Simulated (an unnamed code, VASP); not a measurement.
# Sb (Antimony) in two plane-wave programs

Wanted: the spread between two codes on one cell, functional and k mesh. The cell is taken from a series of runs on this material, whose earlier steps may have relaxed, scaled, displaced or heated it; both programs get it as it stands.

Method: plane waves, with VASP 6.6.1 beside it; PBEsol, in the unnamed code.

### 1. The starting structure

Symmetry: R-3m, No. 166, trigonal system. The conventional cell has a = 4.264 Å, b = 4.264 Å, c = 10.690 Å, α = 90.00°, β = 90.00°, γ = 120.00°. Sb has 6 Sb at 2.91 to 3.18 Å nearest.

As a file:

```
Sb
1.0
     2.13185    1.23082    3.56332
    -2.13185    1.23082    3.56332
     0.00000   -2.46165    3.56332
Sb
2
Direct
  0.23884 0.23884 0.23884
  0.76116 0.76116 0.76116
```

### 2. VASP: zone-centre phonons, PBEsol

Second derivatives magnify differences that forces hide, and they need a tight electronic threshold.

Lines of VASP's logs that name or quote its potential files are left out.

Contents of INCAR:

```
SYSTEM = Sb
PREC = Accurate
ENCUT = 500
EDIFF = 1E-08
NELM = 120
ISMEAR = 1
SIGMA = 0.2
LREAL = .FALSE.
ALGO = Normal
GGA = PS
NBANDS = 11
LORBIT = 11
LWAVE = .FALSE.
LCHARG = .FALSE.
ISIF = 2
IBRION = 8
LASPH = .TRUE.
GGA_COMPAT = .FALSE.
KPAR = 2
```

Contents of POSCAR:

```
Sb
1.0
    2.1318503220      1.2308243572      3.5633183066
   -2.1318503220      1.2308243572      3.5633183066
    0.0000000000     -2.4616487145      3.5633183065
Sb
2
Direct
    0.2388361445      0.2388361445      0.2388361445
    0.7611638555      0.7611638555      0.7611638555
```

Contents of KPOINTS:

```
Automatic mesh
0
Gamma
12 12 12
0 0 0
```

PAW data sets: Sb (PBE family, release 64).

Run with:

```bash
$ mpirun -np 2 vasp_std
```

Numbers of over 12 decimals in the logs are rounded to 6 here.

Output:

```text
[banner, memory and clock lines left out]
running    2 mpi-ranks, on    1 nodes
 distrk:  each k-point on    1 cores,    2 groups
 distr:  one band on    1 cores,    1 groups

 POSCAR found type information on POSCAR Sb
 POSCAR found :  1 types and       2 ions
|                                                                             |
|               ----> ADVICE to this user running VASP <----                  |
|                                                                             |
|     You enforced a specific xc type in the INCAR file but a different       |
|     [... a line on the potential file left out ...]
|     I HOPE YOU KNOW WHAT YOU ARE DOING!                                     |
|                                                                             |

 LDA part: xc-table for (Slater+PW92), standard interpolation
 POSCAR, INCAR and KPOINTS ok, starting setup
 FFT: planning ... GRIDC
 FFT: planning ... GRID_SOFT
 FFT: planning ... GRID
 WAVECAR not read
 entering main loop
       N       E                     dE             d eps       ncg     rms          rms(c)
DAV:   1     0.345662954864E+02    0.34566E+02   -0.36028E+03  4158   0.700E+02
DAV:   2    -0.728712249773E+01   -0.41853E+02   -0.40586E+02  5427   0.113E+02
DAV:   3    -0.908084948474E+01   -0.17937E+01   -0.17659E+01  5094   0.262E+01
DAV:   4    -0.909743098867E+01   -0.16582E-01   -0.16572E-01  4687   0.290E+00
DAV:   5    -0.909760468617E+01   -0.17370E-03   -0.17370E-03  4799   0.343E-01    0.311E+00
DAV:   6    -0.908855452116E+01    0.90502E-02   -0.17293E-03  4665   0.260E-01    0.188E+00
DAV:   7    -0.908306261783E+01    0.54919E-02   -0.42683E-03  4554   0.400E-01    0.542E-02
DAV:   8    -0.908308966455E+01   -0.27047E-04   -0.92566E-05  4674   0.692E-02    0.149E-02
DAV:   9    -0.908309476708E+01   -0.51025E-05   -0.98168E-06  4732   0.201E-02    0.497E-03
DAV:  10    -0.908309436971E+01    0.39738E-06   -0.95400E-07  4717   0.565E-03    0.121E-03
DAV:  11    -0.908309454821E+01   -0.17850E-06   -0.12015E-07  4725   0.198E-03    0.419E-04
DAV:  12    -0.908309457643E+01   -0.28216E-07   -0.90784E-09  3087   0.557E-04    0.897E-05
DAV:  13    -0.908309458156E+01   -0.51343E-08   -0.12471E-09  2388   0.253E-04
   1 F= -.90830946E+01 E0= -.90836090E+01  d E =0.154314E-02
 Linear response reoptimize wavefunctions to high precision
DAV:   1    -0.908309458405E+01   -0.24835E-08   -0.11894E-10  2670   0.892E-05
DAV:   2    -0.908309458405E+01   -0.56843E-11   -0.17752E-11  2289   0.362E-05
 Linear response DOF=           2
 Linear response progress:
  Degree of freedom:   1/  2
       N       E                     dE             d eps       ncg     rms          rms(c)
RMM:   1    -0.251171192674E-01   -0.25117E-01    0.22912E-02 38693   0.120E+00
RMM:   2    -0.247617183423E-01    0.35540E-03   -0.16392E-03 30246   0.244E-01    0.520E-02
RMM:   3    -0.247845137223E-01   -0.22795E-04   -0.41590E-05 31617   0.393E-02    0.311E-02
RMM:   4    -0.248830377453E-01   -0.98524E-04   -0.23860E-05 31509   0.225E-02    0.221E-03
RMM:   5    -0.248908718302E-01   -0.78341E-05   -0.15192E-06 32476   0.379E-03    0.101E-03
RMM:   6    -0.248929915682E-01   -0.21197E-05    0.15531E-07 31904   0.932E-04    0.284E-04
RMM:   7    -0.248920818237E-01    0.90974E-06    0.84033E-08 33010   0.201E-04    0.852E-05
RMM:   8    -0.248921153824E-01   -0.33559E-07    0.38839E-08 33329   0.521E-05    0.199E-05
RMM:   9    -0.248921265910E-01   -0.11209E-07   -0.12637E-08 33326   0.171E-05    0.121E-06
RMM:  10    -0.248921237067E-01    0.28844E-08   -0.19369E-09 32070   0.347E-06    0.688E-07
 first order change of Fermi-energy  -0.12935E-04
 force on displaced ion       1 direction 1 :  -1.535  -0.000   0.000
 Linear response progress:
  Degree of freedom:   2/  2
       N       E                     dE             d eps       ncg     rms          rms(c)
RMM:   1    -0.258934672814E-01   -0.25893E-01    0.16060E-02  8160   0.121E+00
RMM:   2    -0.246743721381E-01    0.12191E-02   -0.16290E-03  6549   0.253E-01    0.487E-02
RMM:   3    -0.246124720571E-01    0.61900E-04   -0.36327E-05  6879   0.415E-02    0.295E-02
RMM:   4    -0.245923124894E-01    0.20160E-04   -0.22306E-05  6709   0.243E-02    0.620E-03
RMM:   5    -0.246099636785E-01   -0.17651E-04   -0.76195E-07  6972   0.504E-03    0.207E-03
RMM:   6    -0.246124064319E-01   -0.24428E-05   -0.35347E-08  6970   0.936E-04    0.760E-04
RMM:   7    -0.246112900660E-01    0.11164E-05    0.91291E-09  7058   0.271E-04    0.133E-04
RMM:   8    -0.246113084761E-01   -0.18410E-07    0.25551E-09  7143   0.433E-05    0.247E-05
RMM:   9    -0.246113008875E-01    0.75886E-08    0.10874E-10  7240   0.139E-05    0.130E-05
 first order change of Fermi-energy  -0.10103E+01
 force on displaced ion       1 direction 3 :   0.000   0.000  -4.023
 Linear response finished
```

OUTCAR, selected parts (step 2):

```text
ion  position               nearest neighbor table
   1  0.239  0.239  0.239-   2 2.91   2 2.91   2 2.91   2 3.18   2 3.18   2 3.18
   2  0.761  0.761  0.761-   1 2.91   1 2.91   1 2.91   1 3.18   1 3.18   1 3.18

  LATTYP: Found a trigonal (rhomboedric) cell.
 ALAT       =     4.3309296632
 COS(alpha) =     0.5154025178

 Subroutine GETGRP returns: Found 12 space group operations
 (whereof 12 operations were pure point group operations)

The static configuration has the point symmetry D_3d.

 Found    189 irreducible k-points:

   k-points           NKPTS =    189   k-points in BZ     NKDIM =    189   number of bands    NBANDS=     11

   dimension x,y,z NGX =    32 NGY =   32 NGZ =   32
   dimension x,y,z NGXF=    64 NGYF=   64 NGZF=   64

   ENCUT  =  500.0 eV  36.75 Ry    6.06 a.u.   7.90  7.90  7.90*2*pi/ulx,y,z

   NELECT =      10.0000    total number of electrons

 k-points in reciprocal lattice and weights: Automatic mesh
   0.00000000  0.00000000  0.00000000       0.001
   0.08333333  0.00000000  0.00000000       0.003
   0.16666667 -0.00000000  0.00000000       0.003
   0.25000000  0.00000000  0.00000000       0.003
   0.33333333  0.00000000  0.00000000       0.003
   0.41666667  0.00000000  0.00000000       0.003
   0.50000000  0.00000000  0.00000000       0.002
   0.08333333  0.08333333  0.00000000       0.003
   0.16666667  0.08333333  0.00000000       0.007
[...]
-0.41666667  0.50000000  0.41666667       0.003
   0.50000000  0.50000000  0.50000000       0.001

 average (electrostatic) potential at core
       1 -84.8109       2 -84.8109

  Total        1.1788325      1.1788325      1.1618829      0.0000000      0.0000000      0.0000000
  in kB       33.6669682     33.6669682     33.1828950      0.0000000      0.0000000      0.0000000
  external PRESSURE =      33.5056105 kB  Pullay stress =       0.0000000 kB

  energy-cutoff  :      500.00
  volume of cell :       56.10
      direct lattice vectors                 reciprocal lattice vectors
     2.131850322  1.230824357  3.563318307     0.234538042  0.135410602  0.093545764
    -2.131850322  1.230824357  3.563318307    -0.234538042  0.135410602  0.093545764
     0.000000000 -2.461648714  3.563318306     0.000000000 -0.270821203  0.093545764

 POSITION                                       TOTAL-FORCE (eV/Angst)
 -----------------------------------------------------------------------------------
      0.00000     -0.00000      2.55315         0.000000     -0.000000      0.046572
      0.00000     -0.00000      8.13681         0.000000      0.000000     -0.046572
 -----------------------------------------------------------------------------------
    total drift:                                0.000000      0.000000      0.000000

 Eigenvectors and eigenvalues of the dynamical matrix
 ----------------------------------------------------

   1 f  =    4.019108 THz    25.252799 2PiTHz  134.063006 cm-1    16.621687 meV
             X         Y         Z           dx          dy          dz
      0.000000 -0.000000  2.553148     0.000000    0.000000    0.707107
      0.000000 -0.000000  8.136807     0.000000   -0.000000   -0.707107

   2 f  =    2.482824 THz    15.600041 2PiTHz   82.818080 cm-1    10.268129 meV
             X         Y         Z           dx          dy          dz
      0.000000 -0.000000  2.553148    -0.707107   -0.000000    0.000000
      0.000000 -0.000000  8.136807     0.707107    0.000000    0.000000

   3 f  =    2.482824 THz    15.600041 2PiTHz   82.818080 cm-1    10.268129 meV
             X         Y         Z           dx          dy          dz
      0.000000 -0.000000  2.553148     0.000000    0.707107   -0.000000
      0.000000 -0.000000  8.136807     0.000000   -0.707107    0.000000

   4 f  =    0.000000 THz     0.000000 2PiTHz    0.000000 cm-1     0.000000 meV
             X         Y         Z           dx          dy          dz
      0.000000 -0.000000  2.553148    -0.000245   -0.000727   -0.707106
      0.000000 -0.000000  8.136807    -0.000245   -0.000727   -0.707106

   5 f/i=    0.000000 THz     0.000000 2PiTHz    0.000001 cm-1     0.000000 meV
             X         Y         Z           dx          dy          dz
      0.000000 -0.000000  2.553148     0.683565    0.180940   -0.000423
      0.000000 -0.000000  8.136807     0.683565    0.180940   -0.000423

   6 f/i=    0.000000 THz     0.000000 2PiTHz    0.000001 cm-1     0.000000 meV
             X         Y         Z           dx          dy          dz
      0.000000 -0.000000  2.553148    -0.180940    0.683564   -0.000640
      0.000000 -0.000000  8.136807    -0.180940    0.683564   -0.000640

 ELASTIC MODULI CONTR FROM IONIC RELAXATION (kBar)
 Direction    XX          YY          ZZ          XY          YZ          ZX
 --------------------------------------------------------------------------------
 XX        -117.2815    -98.8136   -141.3622      0.0000     31.3049     -0.0000
 YY         -98.8136   -117.2815   -141.3622     -0.0000    -31.3049      0.0000
 ZZ        -141.3622   -141.3622   -184.9489     -0.0000     -0.0000      0.0000
 XY           0.0000     -0.0000     -0.0000     -9.2340     -0.0000     28.7040
 YZ          31.3049    -31.3049     -0.0000     -0.0000   -106.1299      0.0000
 ZX          -0.0000      0.0000      0.0000     28.7040      0.0000    -89.2272
 --------------------------------------------------------------------------------
```

Energies printed during the response cycles are not total energies of the cell.

### 3. The unnamed code: zone-centre phonons, PBEsol

The unnamed code runs on its PAW soft_1 files.

The same cell, functional, mesh and smearing now go to the unnamed code, which takes its cutoff from its data sets.

Contents of input.yaml:

```yaml
crystal:
  lattice:
    - [2.131850322, 1.2308243572, 3.5633183066]
    - [-2.131850322, 1.2308243572, 3.5633183066]
    - [0.0, -2.4616487145, 3.5633183065]
  atoms:
    - { symbol: Sb, position: [0.2388361445, 0.2388361445, 0.2388361445] }
    - { symbol: Sb, position: [0.7611638555, 0.7611638555, 0.7611638555] }
kpoints:
  mp_grid: { grid: [12, 12, 12] }
hamiltonian:
  xc: pbesol
  pseudopotentials: { kind: paw, paw: { folder: soft_1 }, xc_functional: pbe }
scf:
  occupations: { method: methfessel_paxton, width: 0.2 }
output:
  eigenvalues: true
phonons:
  method: dfpt
```

Run with:

```bash
$ dft run input.yaml --threads 4 --pin off --max-ram 10240MiB --backend cpu --events-out ev --progress --plain --runs-dir out
```

Output:

```text
Engine: dft, x86_64-unknown-linux-gnu
Pseudopotentials: kind: paw
Pseudopotential: Sb, paw, valence charge 15, recommended cutoff 420 eV (normal), soft_1/Sb.paw
Functional definition: PBEsol
  exchange = pbesol_x
  correlation = pbesol_c
Crystal: 2 atoms, lattice volume = 56.099 Å³
Basis set: ecut = 420 eV, 1079 PW (Γ), exchange–correlation on 60×60×60 points (8 copies of the dense FFT grid, shifted against one another)
Bands: 19, of which v1, the nominal top of the filled ones, is band 15 counted from 1 (14 counted from 0)
Symmetry: 12 space group operations
k-points: 476 of 1728 (irreducible under 2 space group operations, time reversal used)
Non-local potential: Sb, projectors of the file, l = 0: 2, l = 1: 2, l = 2: 2, l = 3: 1
PAW form: soft (Blöchl's): semilocal exchange-correlation on the pseudo side does not see the compensation charge
PAW frozen core: Sb, regenerated for the run's functional, and the local potential with it (the file was generated under x = pbe(κ = 0.804, μ = 0.219515), c = pbe(β = 0.066725))
PAW one-centre angular grid: Sb, 590 points (default); XC on 64 Gauss nodes
Initial density: superposition of atomic densities (chi_scale 0.1, normalization cell)
Initial wavefunctions: pseudopotential atomic-orbital guess
Functional: x = pbesol(κ = 0.804, μ = 0.123457), c = pbesol(β = 0.046)
SCF iter   1: F=—  HF=-12816.302400 eV  |F-HF|=—  |Δ(HF+E_count)|=         —  Δρ=1.48e-2  dr2=9.27e-2  ethr=3.10e-3  ⟨swp⟩=5.9  Hψ=46791  notcnv=0
preconditioner: auto → Kerker (q_TF=auto, 2.458 Å⁻¹)  [metal: Δε(μ)=0.015 eV  Ē_g=8.987 eV  σ=0.200 eV  W_gap=0.07  n_scr=14 (ndim 8)  ℏωp=15.7 eV  f_vac=0.000  D(μ)=0.35/eV (n_scr^D=0)]
SCF iter   2: F=—  HF=-12816.296553 eV  |F-HF|=—  |Δ(HF+E_count)|=   5.85e-3  S|Δr|=    0.00e0  Δρ=9.64e-3  dr2=4.07e-2  ethr=3.09e-4  ⟨swp⟩=1.0  Hψ=12852  notcnv=0
SCF iter   3: F=—  HF=-12816.293493 eV  |F-HF|=—  |Δ(HF+E_count)|=   3.06e-3  S|Δr|=    0.00e0  Δρ=1.18e-3  dr2=1.16e-3  ethr=1.36e-4  ⟨swp⟩=2.0  Hψ=16028  notcnv=0
SCF iter   4: F=—  HF=-12816.293590 eV  |F-HF|=—  |Δ(HF+E_count)|=   9.72e-5  S|Δr|=    0.00e0  Δρ=5.65e-4  dr2=1.52e-4  ethr=3.87e-6  ⟨swp⟩=2.0  Hψ=16192  notcnv=0
SCF iter   5: F=—  HF=-12816.293524 eV  |F-HF|=—  |Δ(HF+E_count)|=   6.60e-5  S|Δr|=    0.00e0  Δρ=2.35e-4  dr2=4.92e-5  ethr=5.08e-7  ⟨swp⟩=2.0  Hψ=16186  notcnv=0
SCF iter   6: F=—  HF=-12816.293525 eV  |F-HF|=—  |Δ(HF+E_count)|=   1.18e-6  S|Δr|=    0.00e0  Δρ=8.31e-5  dr2=5.22e-6  ethr=1.64e-7  ⟨swp⟩=2.0  Hψ=11620  notcnv=0
SCF iter   7: F=—  HF=-12816.293526 eV  |F-HF|=—  |Δ(HF+E_count)|=   1.39e-6  S|Δr|=    0.00e0  Δρ=1.67e-5  dr2=1.57e-7  ethr=1.74e-8  ⟨swp⟩=2.6  Hψ=16049  notcnv=0
SCF iter   8: F=—  HF=-12816.293526 eV  |F-HF|=—  |Δ(HF+E_count)|=   5.14e-7  S|Δr|=    0.00e0  Δρ=1.31e-6  dr2=1.47e-9  ethr=5.23e-10  ⟨swp⟩=2.0  Hψ=16242  notcnv=0
SCF iter   9: F=—  HF=-12816.293526 eV  |F-HF|=—  |Δ(HF+E_count)|=  6.55e-11  S|Δr|=    0.00e0  Δρ=3.98e-7  dr2=1.31e-10  ethr=4.92e-12  ⟨swp⟩=2.0  Hψ=11541  notcnv=0
SCF iter  10: F=-12816.293526 eV  HF=-12816.293526 eV  |F-HF|=1.82e-12  |Δ(HF+E_count)|=  2.36e-11  S|Δr|=    0.00e0  Δρ=9.87e-8  dr2=5.25e-12  ethr=1.00e-12  ⟨swp⟩=4.9  Hψ=44932  notcnv=0
SCF 1 converged in 10 iterations: F = -12816.293526 eV  dr2 = 5.25e-12
  greatest PAW one-centre occupation: 0.996 electrons in one spin orbital (limit 2), on the Sb atom at site 1 (counted from 0), in its partial waves of l = 2
DFPT response loops at Γ: preconditioner auto → Kerker (q_TF=auto, 2.458 Å⁻¹) (partly filled bands, converged f_vac=0.000); β = 1.00, the filter's whole step (`scf.mixing.beta` (0.50) is not read by the response loops under this deck's `scf.mixing.preconditioner`; to damp them name `kerker` or `kerker_dos`, under which they read `scf.mixing.beta`, and type it under 1.00, their step now; both keys bind the ground state too); Broyden in place of MSR1
SCF converged after 10 iterations
Stability not checked: this state was not tested for a lower state beside it, because cold or Methfessel-Paxton smearing, or corrected tetrahedra, fill the levels in a way that the test cannot read (fill_not_monotonic; see scf.lower_state_search)
Free energy (F): -12816.293526 eV
Harris-Foulkes:  -12816.293526 eV  (|F-HF|=1.82e-12)
Internal energy: -12816.295055 eV  (E = F + TS)
E sigma→0 (E₀):  -12816.293908 eV
Entropy (-TS):   0.001529 eV (0.765 meV/atom)
Fermi energy:    11.189997 eV
--- Per-component energies (eV) ---
  E_band       = -303.637425
  E_kinetic    = 327.911725
  E_local      = -3035.999295  (includes V_loc(G=0)·N_el)
  E_nonlocal   = 782.991973
  E_hartree    = 1259.431754
  E_xc         = -197.501875
  E_vxc        = -183.002009  (∫ρ·V_xc dr)
  E_paw        = -8935.392317  (= ΣΔE_a)
  E_vpaw       = -714.403629  (= ΣTr[D̂ρ^β])
  E_aug_tail   = 0.000267  (compensation charges beyond the density's cutoff)
  E_ewald      = -3018.400996
  E_core_change = 0.663710  (= ΣΔE_core)
  E_smearing   = 0.001529  (= −TS)
  E_closure    = 0.000000  (closes the sum)
  Σ components = -12816.293526   (vs F -12816.293526, Δ=0.00e0)
--- Band table (eV; the first three rows and the last of 476) ---
  k-point 0: bands = [... 11 lower, 6.8861, 9.2593, 9.3316, 9.3316, 13.9336, 14.3019, 14.3019, 16.0744]
  k-point 1: bands = [... 11 lower, 6.4000, 9.2761, 9.3310, 9.6238, 13.7679, 14.0149, 14.0589, 15.8120]
  k-point 2: bands = [... 11 lower, 5.3797, 9.3083, 9.3389, 10.1013, 13.2459, 13.3396, 13.4850, 15.7317]
  k-point 475: bands = [... 11 lower, 1.6723, 10.0075, 10.0075, 10.9268, 10.9660, 10.9660, 12.0517, 19.0365]
--- Phonons (Γ-DFPT): 2 representative perturbations + reference, on 476 of 1728 k-points (Σ response iterations 6) ---
  k mesh reduced under 2 symmetry operations, with k and −k counted as one. Each operation leaves every solved perturbation unchanged. A smaller set is not used because it would not reduce the number of displacements times k-points to solve
  ASR residual: 2.762e-5 → 0.000e0 eV/Å²; symmetrization residual: 2.958e-5 eV/Å²
  ASR residual per site (eV/Å²): 2.76e-5 2.76e-5
  Γ frequencies (cm⁻¹): 0.00 0.00 0.00 77.43 77.43 130.64
  non-analytic LO–TO correction: not included (Born effective charges unavailable; polar crystals: no LO–TO splitting at Γ)
```

It took 26 s on 4 threads of Intel Xeon at 2.60GHz (Ice Lake), shared host; peak memory 1.6 GiB.

### 4. Comparison

Known differences besides the potentials themselves: the data sets hold 30 valence electrons in the unnamed code (on its PAW soft_1 files) and 10 in VASP; the cutoff is 420 eV in the unnamed code and 500 eV in VASP; the unnamed code makes its cores anew for this functional, VASP keeps those of its PBE data sets. Total energies have different zeros and are not compared.

The two programs side by side:

```tsv
quantity	unnamed code	VASP	difference
optical mode 1 to 2 (cm⁻¹)	77.4	82.8	-6.51 %
optical mode 3 (cm⁻¹)	130.6	134.1	-2.55 %
```

Modes are paired by rising frequency, not by their patterns, so a pair may set unlike modes beside each other; they are those without the splitting of longitudinal modes.

### 5. Summary of results

| Property | Result |
| --- | --- |
| r.m.s. difference of the optical zone-centre modes, each program's sorted by frequency (zone-centre phonons, PBEsol) | 4.8 cm⁻¹ |
| difference in optical mode 1 to 2 (zone-centre phonons, PBEsol) | -6.5 % |

In words: The r.m.s. difference of the optical zone-centre modes, each program's sorted by frequency is 4.8 cm⁻¹ (zone-centre phonons, PBEsol). The data sets hold unlike numbers of valence electrons (30 in the unnamed code and 10 in VASP), so part of the differences may come from the potentials. Among the rows given in per cent, the largest difference of the zone-centre phonons, PBEsol pair is in optical mode 1 to 2, -6.5 %. Such differences can come from data sets, numerical settings and the points named under the comparisons, not from the functional's error against experiment.

[Lines on the potential files, build, host, timing and source positions are cut from VASP's logs without a mark.]

[Logs are printed without paths, hosts, clocks, repeated set-up lines and the standing remarks that a program may print on its own settings, such as how far it seeks lower states.]

[Hosts, paths, dates, database ids (printed as entryN), source tags and the programs' standing remarks are cut or masked in the printed files.]

[VASP runs that did not converge can be left out without a line of their own.]
